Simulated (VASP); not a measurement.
# NbPd3: the relaxed cell at several levels, part 3 of 3

Which functional gives the lattice of NbPd3 as experiment finds it, and is a dearer one worth its cost? The start is a cell from a database of measured crystal structures.

VASP 6.6.1, plane waves and PAW; the level of theory is named at each step.

Still holding for the runs below: This run has no spin polarisation. Its electron count is odd, so without a moment it is a metal by construction.

So far. Step 3 (Relaxation with LDA): It ends at 14.66 Å³/atom, -2.3 % from the start, with 0.03 GPa left. The conventional cell has a = 3.851 and c = 7.907 Å. Step 4 (Relaxation with PBE): It ends at 15.58 Å³/atom, +3.8 % from the start, with 0.01 GPa left. The conventional cell has a = 3.930 and c = 8.069 Å.

## (5) Relaxation with r2SCAN (continued)

Level of this step: r2SCAN; plane waves and PAW (Nb_sv, Pd) (VASP).

Relaxation path:

| step | energy less that of the first step (eV) | largest force (eV/Å) | pressure (GPa) | volume (Å³) |
| --- | --- | --- | --- | --- |
| 1 | 0.0000 | 0.0000 | 4.51 | 60.02 |
| 2 | 0.0485 | 0.0000 | -8.05 | 63.77 |
| 3 | -0.0172 | 0.0000 | -0.14 | 61.26 |
| 4 | -0.0172 | 0.0000 | -0.07 | 61.23 |
| 5 | -0.0185 | 0.0000 | 0.00 | 61.22 |
| 6 | -0.0187 | 0.0000 | 0.03 | 61.20 |
| 7 | -0.0187 | 0.0000 | 0.05 | 61.20 |

| conventional cell, symmetrised | before | after | change |
| --- | --- | --- | --- |
| a (Å) | 3.895 | 3.905 | +0.3 % |
| b (Å) | 3.895 | 3.905 | +0.3 % |
| c (Å) | 7.913 | 8.025 | +1.4 % |
| volume (Å³/atom) | 15.01 | 15.30 | +2.0 % |

The relaxed structure:

```
Nb Pd
1.0
    -1.95268    1.95268    4.01262
     1.95268   -1.95268    4.01262
     1.95268    1.95268   -4.01262
Nb Pd
1 3
Cartesian
  0.0000 0.0000 0.0000
  0.0000 1.9527 2.0063
  1.9527 0.0000 2.0063
  0.0000 0.0000 4.0126
```

It ends at 15.30 Å³/atom, +2.0 % from the start, with 0.05 GPa left. The conventional cell has a = 3.905 and c = 8.025 Å.

## (6) Relaxation with PBEsol + D3(BJ)

This step: PBEsol with D3(BJ); plane waves and PAW (Nb_sv, Pd) (VASP 6.6.1).

A dispersion term adds the long-range attraction that semilocal functionals lack. D3 with Becke-Johnson damping keeps a finite attraction at short range.

Input file INCAR:

```
SYSTEM = NbPd3
PREC = Accurate
ENCUT = 520
EDIFF = 1E-06
NELM = 100
ISMEAR = -1
SIGMA = 0.05
LREAL = .FALSE.
ALGO = Normal
GGA = PS
IVDW = 12
NBANDS = 27
LASPH = .TRUE.
LORBIT = 11
LWAVE = .FALSE.
LCHARG = .FALSE.
KPAR = 2
IBRION = 2
NSW = 60
ISIF = 3
EDIFFG = -0.01
```

Input file POSCAR:

```
NbPd3
1.0
   -1.9475000000      1.9475000000      3.9565000000
    1.9475000000     -1.9475000000      3.9565000000
    1.9475000000      1.9475000000     -3.9565000000
Nb Pd
1 3
Direct
    0.0000000000      0.0000000000      0.0000000000
    0.7500000000      0.2500000000      0.5000000000
    0.2500000000      0.7500000000      0.5000000000
    0.5000000000      0.5000000000      0.0000000000
```

Input file KPOINTS:

```
Automatic mesh
0
Gamma
10 10 10
0 0 0
```

Potentials, in the order of the species: Nb_sv and Pd (PBE family, release 64).

On the command line:

```bash
$ mpirun -np 2 vasp_std
```

The log of the run:

```text
[banner, memory and clock lines left out]
running    2 mpi-ranks, on    1 nodes
[...]
[... a notice as in an earlier step ...]

 LDA part: xc-table for (Slater+PW92), standard interpolation
 POSCAR, INCAR and KPOINTS ok, starting setup
[...]
entering main loop
       N       E                     dE             d eps       ncg     rms          rms(c)
[... 14 cycles as in an earlier step ...]
   1 F= -.33434522E+02 E0= -.33427071E+02  d E =-.334345E+02
[... from here on, the cycles between the ionic steps are left out ...]
   2 F= -.33203922E+02 E0= -.33197442E+02  d E =0.230600E+00
   3 F= -.33491242E+02 E0= -.33484111E+02  d E =-.567205E-01
   4 F= -.33491283E+02 E0= -.33484161E+02  d E =-.567613E-01
   5 F= -.33492434E+02 E0= -.33485346E+02  d E =-.115108E-02
   6 F= -.33492587E+02 E0= -.33485515E+02  d E =-.130383E-02
   7 F= -.33492597E+02 E0= -.33485534E+02  d E =-.131459E-02
[...]
reached required accuracy - stopping structural energy minimisation
```

It took 9.3 min on 2 MPI ranks of AMD EPYC 7R43, shared host; peak memory 0.59 GiB; 19 min of CPU time.

From OUTCAR (step 6):

```text
 Edisp (eV)   -2.81513

 Edisp (eV)   -2.81508

  Total       0.01627     0.01627     0.00862     0.00000    -0.00000     0.00000
  in kB       0.45018     0.45018     0.23854     0.00000    -0.00000     0.00000
  external pressure =        0.38 kB  Pullay stress =        0.00 kB

 POSITION                                       TOTAL-FORCE (eV/Angst)
 -----------------------------------------------------------------------------------
      0.00000      0.00000     -0.00000         0.000000     -0.000000      0.000000
     -0.00000      1.91772      1.96834        -0.000000      0.000000      0.000000
      1.91772     -0.00000      1.96834         0.000000     -0.000000     -0.000000
      0.00000      0.00000      3.93668         0.000000     -0.000000      0.000000
 -----------------------------------------------------------------------------------
    total drift:                               -0.000000      0.000000      0.000000

  FREE ENERGIE OF THE ION-ELECTRON SYSTEM (eV)
  ---------------------------------------------------
  free  energy   TOTEN  =       -33.4925974898 eV

  energy  without entropy=      -33.4784708206  energy(sigma->0) =      -33.48553416

[... 2 parts as in an earlier step ...]

[... 2 further parts left out ...]
[key lines of the parts left out:]
E-fermi :  11.9595
```

Dispersion corrections of this kind ignore metallic screening and tend to overbind metals.

It ends at 14.48 Å³/atom, -3.5 % from the start, with 0.04 GPa left. The conventional cell has a = 3.835 and c = 7.873 Å. Against plain PBEsol, the dispersion term moves a by -1.1 % and c by -1.1 %.

## (7) The cells as a table

This step: relaxed cells at several levels; plane waves and PAW (VASP 6.6.1).

This step runs nothing: it gathers the runs above.

Lengths are those of the conventional cell; cost is the wall time of each run, as given at its step, times its ranks, without the set-up around it. Results by level, by row:

| level | volume (Å³/atom) | change from the start (%) | a (Å) | c (Å) | cost (core minutes) |
| --- | --- | --- | --- | --- | --- |
| PBEsol | 14.95 | -0.4 | 3.876 | 7.958 | 11.3 |
| LDA | 14.66 | -2.3 | 3.851 | 7.907 | 14.1 |
| PBE | 15.58 | 3.8 | 3.93 | 8.069 | 21.4 |
| r2SCAN | 15.3 | 2 | 3.905 | 8.025 | 67.7 |
| PBEsol + D3(BJ) | 14.48 | -3.5 | 3.835 | 7.873 | 18.6 |

## (8) What came out

```
volume, PBEsol          : 14.95 Å³/atom
volume, LDA             : 14.66 Å³/atom
volume, PBE             : 15.58 Å³/atom
volume, r2SCAN          : 15.30 Å³/atom
volume, PBEsol + D3(BJ) : 14.48 Å³/atom
```

What this shows: For NbPd3 the levels give volumes between 14.48 Å³/atom (PBEsol + D3(BJ)) and 15.58 Å³/atom (PBE), a spread of 7.6 %, while the cost of the finished runs spans a factor of 6.0. Against the volume of the start, a cell from experiment, PBEsol comes nearest (-0.4 %) and PBE lies farthest (+3.8 %); thermal expansion is in that cell alone. Within 2 % of it: PBEsol and r2SCAN. The costs hold the number of ionic steps as well as the price of the functional. Against the listed lengths the levels give a from -1.5 % to +0.9 % and c from -0.5 % to +2.0 %. Adding D3(BJ) to PBEsol changes the volume by -3.1 % (a by -1.1 % and c by -1.1 %). Pairwise corrections of the D and TS kind ignore the screening in a metal, so they may overbind here. Within 0.02 Å all end in space group I4/mmm; the runs can't lower the symmetry of the start. Each is a single relaxation on the plane waves of the start cell, so larger changes of volume carry a basis-set error that was not tested here. Zero-point and thermal expansion are not included.

[Lines on the potential files, build, host, timing and source positions are cut from VASP's logs without a mark.]

[Logs are printed without paths, hosts, clocks, repeated set-up lines and the standing remarks that a program may print on its own settings, such as how far it seeks lower states.]

[Hosts, paths, dates, database ids (printed as entryN), source tags and the programs' standing remarks are cut or masked in the printed files.]

[A measured line is paired with the nearest computed mode of its activity, which favours agreement.]

[In band tables of VASP the shares of atoms and orbitals are scaled to a sum of 1 inside the atoms' spheres.]
